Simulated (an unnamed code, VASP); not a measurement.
# CsBr in two plane-wave programs, part 2 of 2

Aim: how closely do two programs agree when they are given the same cell, functional and k mesh? The cell is taken from a series of VASP runs on this material, whose earlier steps may have relaxed, scaled or displaced it; both programs get it as it stands.

VASP 6.6.1 and the unnamed code.

So far. Step 4 (Differences): The walks stopped with -0.05 GPa left in the unnamed code and -0.01 GPa in VASP; each walk ends within a tolerance, so the volume difference is uncertain by about these residues over the bulk modulus, most in soft cells.

## (5) the unnamed code: relaxation of cell and atoms, r2SCAN with rVV10

Level of this step: the unnamed code beside VASP: Kohn-Sham DFT, plane waves, r2SCAN with rVV10 (unnamed code).

The relaxed volume is the usual yardstick between codes: its relative difference is about their pressure difference at one cell divided by the bulk modulus. The cell compared in this pair holds 77.86 Å³, against 71.28 Å³ for the pair before.

The cell is taken from a series of VASP runs on this material, whose earlier steps may have relaxed, scaled or displaced it; both programs get it as it stands.

The input, input.yaml:

```yaml
crystal:
  lattice:
    - [4.2700553704, 0.0, 0.0]
    - [0.0, 4.2700553704, 0.0]
    - [0.0, 0.0, 4.2700553704]
  atoms:
    - { symbol: Cs, position: [0.0, 0.0, 0.0] }
    - { symbol: Br, position: [0.5, 0.5, 0.5] }
hamiltonian:
  xc: r2scan
  pseudopotentials: { kind: paw }
  dispersion: rvv10
kpoints:
  mp_grid: { grid: [6, 6, 6] }
scf:
  occupations: { method: gaussian, width: 0.03 }
relax:
  f_tol: 0.01
  max_steps: 60
  cell: { stress_tol: 0.05 }
output:
  forces: true
  stress: true
```

Command:

```console
$ dft run input.yaml --threads 4 --pin off --max-ram 9216MiB --backend cpu --events-out ev --progress --plain --runs-dir out
```

Numbers of over 12 decimals in the logs are rounded to 6 here.

The log of the run:

```text
[...]
Crystal: 2 atoms, lattice volume = 77.858 Å³
Basis set: ecut = 500 eV, 1935 PW (Γ), exchange–correlation on 144×144×144 points (64 copies of the dense FFT grid, shifted against one another)
Bands: 12, of which v1, the nominal top of the filled ones, is band 8 counted from 1 (7 counted from 0)
Symmetry: 48 space group operations
[...]
k-points: 20 of 216
[...]
0.000843      -0.000000      -0.000000
       -0.000000       0.000843       0.000000
       -0.000000       0.000000       0.000843
  P = ⅓ Tr σ = 0.0008 GPa (0.008 kbar)
--- Relaxed structure (3 steps of the walk, 3 accepted, 1 SCFs on fresh bases) ---
[...]
cell:  # Å, volume = 77.3356 Å³
    - [4.260493, 0, 0]
    - [0, 4.260493, 0.0]
    - [0, 0.0, 4.260493]
  atoms:
    - { symbol: Cs, position: [0.0, 0, 0] }
    - { symbol: Br, position: [0.5, 0.5, 0.5] }
[key lines of the parts left out:]
SCF converged after 4 iterations
Free energy (F): -8479.257739 eV
Fermi energy:    5.522585 eV
```

The job ended after 6.8 s (4 threads of Arm Neoverse V2, shared host; peak memory 0.58 GiB).

## (6) VASP: relaxation of cell and atoms, r2SCAN with rVV10

The same cell, functional, mesh and smearing now go to VASP, with its own data sets and cutoff.

The input, INCAR:

```
SYSTEM = CsBr
PREC = Accurate
ENCUT = 450
EDIFF = 1E-06
NELM = 100
ISMEAR = 0
SIGMA = 0.03
LREAL = .FALSE.
ALGO = Normal
METAGGA = R2SCAN
LUSE_VDW = .TRUE.
IVDW_NL = 2
BPARAM = 11.95
CPARAM = 0.0093
LASPH = .TRUE.
NBANDS = 14
LORBIT = 11
LWAVE = .FALSE.
LCHARG = .FALSE.
KPAR = 4
IBRION = 2
NSW = 50
ISIF = 3
EDIFFG = -0.006
```

The input, POSCAR:

```
CsBr
1.0
    4.2700553704      0.0000000000      0.0000000000
    0.0000000000      4.2700553704      0.0000000000
    0.0000000000      0.0000000000      4.2700553704
Cs Br
1 1
Direct
    0.0000000000      0.0000000000      0.0000000000
    0.5000000000      0.5000000000      0.5000000000
```

The input, KPOINTS:

```
Automatic mesh
0
Gamma
6 6 6
0 0 0
```

The projector-augmented-wave data sets are Cs_sv and Br (PBE family, release 64).

Command:

```console
$ mpirun -np 4 vasp_std
```

The log of the run:

```text
[banner, memory and clock lines left out]
running    4 mpi-ranks, on    1 nodes
[...]
|                                                                             |
|               ----> ADVICE to this user running VASP <----                  |
|                                                                             |
|     You have switched on vdW-DFT.                                           |
|     This routine was written and supplied by Jiri Klimes. We recommend      |
|     that you carefully read and cite the following publications:            |
|       J. Klimes, D.R. Bowler, A. Michelides                                 |
|          J. Phys.: Cond Matt. 22 022201 (2010)                              |
|       J. Klimes, D.R. Bowler, A. Michelides                                 |
|          Phys. Rev. B. 83, 195131 (2011)                                    |
|     and references therein.                                                 |
|                                                                             |

[...]
Total rVV10 correction in eV:      0.5715636    21.3576521
Total rVV10 correction in eV:      0.5715636    21.3576521
Total rVV10 correction in eV:      0.5715636    21.3576521
DAV:   4    -0.417444622826E+02   -0.18127E-05   -0.71102E-07   484   0.595E-03    0.205E-03
Total rVV10 correction in eV:      0.5715521    21.3576521
Total rVV10 correction in eV:      0.5715521    21.3576521
Total rVV10 correction in eV:      0.5715521    21.3576521
Total rVV10 correction in eV:      0.5715521    21.3576521
DAV:   5    -0.417444629141E+02   -0.63148E-06   -0.14542E-07   316   0.280E-03
Total rVV10 correction in eV:      0.5715488    21.3576521
Total rVV10 correction in eV:      0.5715488    21.3576521
Total rVV10 correction in eV:      0.5715488    21.3576521
Total rVV10 correction in eV:      0.5715488    21.3576521
Total rVV10 correction in eV:      0.5715491    21.3576521
Total rVV10 correction in eV:      0.5715491    21.3576521
Total rVV10 correction in eV:      0.5715491    21.3576521
Total rVV10 correction in eV:      0.5715491    21.3576521
   2 F= -.41744463E+02 E0= -.41744463E+02  d E =-.528974E-05
 trial-energy change:   -0.000005  1 .order   -0.000006   -0.000011   -0.000002
 step:   1.1607(harm=  1.1607)  dis= 0.00000  next Energy=   -41.744464 (dE=-0.650E-05)
 reached required accuracy - stopping structural energy minimisation
```

Parts of OUTCAR (step 6):

```text
  Total       -0.0017229     -0.0017229     -0.0017229      0.0000000      0.0000000     -0.0000000
  in kB       -0.0354855     -0.0354855     -0.0354855      0.0000000      0.0000000     -0.0000000
  external PRESSURE =      -0.0354855 kB  Pullay stress =       0.0000000 kB

 POSITION                                       TOTAL-FORCE (eV/Angst)
 -----------------------------------------------------------------------------------
      0.00000      0.00000      0.00000         0.000000      0.000000      0.000000
      2.13439      2.13439      2.13439        -0.000000      0.000000      0.000000
 -----------------------------------------------------------------------------------
    total drift:                                0.000000      0.000000     -0.000000

  FREE ENERGIE OF THE ION-ELECTRON SYSTEM (eV)
  ---------------------------------------------------
  free  energy   TOTEN  =       -41.7444629141 eV

  energy  without entropy=      -41.7444629141  energy(sigma->0) =      -41.74446291

[... 2 parts as in an earlier step ...]

[... 2 further parts left out ...]
[key lines of the parts left out:]
E-fermi :  -0.4498
```

## (7) Differences

What differs besides the data sets and the points named for the pairs above, as far as they apply: VASP keeps PBE cores, the unnamed code makes them for the functional; the cutoff is 500 eV in the unnamed code and 450 eV in VASP. Total energies have different zeros and are not compared.

Both answers:

```
                                         quantity  unnamed  VASP  difference
                                      volume (Å³)   77.34  77.79     -0.58 %
edge a after relaxation, in the typed setting (Å)   4.261  4.269     -0.19 %
```

The walks stopped with 0.00 GPa left in the unnamed code and 0.00 GPa in VASP; each walk ends within a tolerance, so the volume difference is uncertain by about these residues over the bulk modulus, most in soft cells.

## (8) Summary of results

- difference in volume (relaxation of cell and atoms, LDA): -0.26 %
- difference in volume (relaxation of cell and atoms, r2SCAN with rVV10): -0.58 %

**Reading.** The difference in volume is -0.58 % (relaxation of cell and atoms, r2SCAN with rVV10), within the 1.2 % picked in this series as the mark of a large difference, as far as the stopping tolerances let one tell. Such differences can come from data sets, numerical settings and the points named under the comparisons, not from the functional's error against experiment.

[Lines on the potential files, build, host, timing and source positions are cut from VASP's logs without a mark.]

[Logs are printed without paths, hosts, clocks, repeated set-up lines and the standing remarks that a program may print on its own settings, such as how far it seeks lower states.]

[Hosts, paths, dates, database ids (printed as entryN), source tags and the programs' standing remarks are cut or masked in the printed files.]
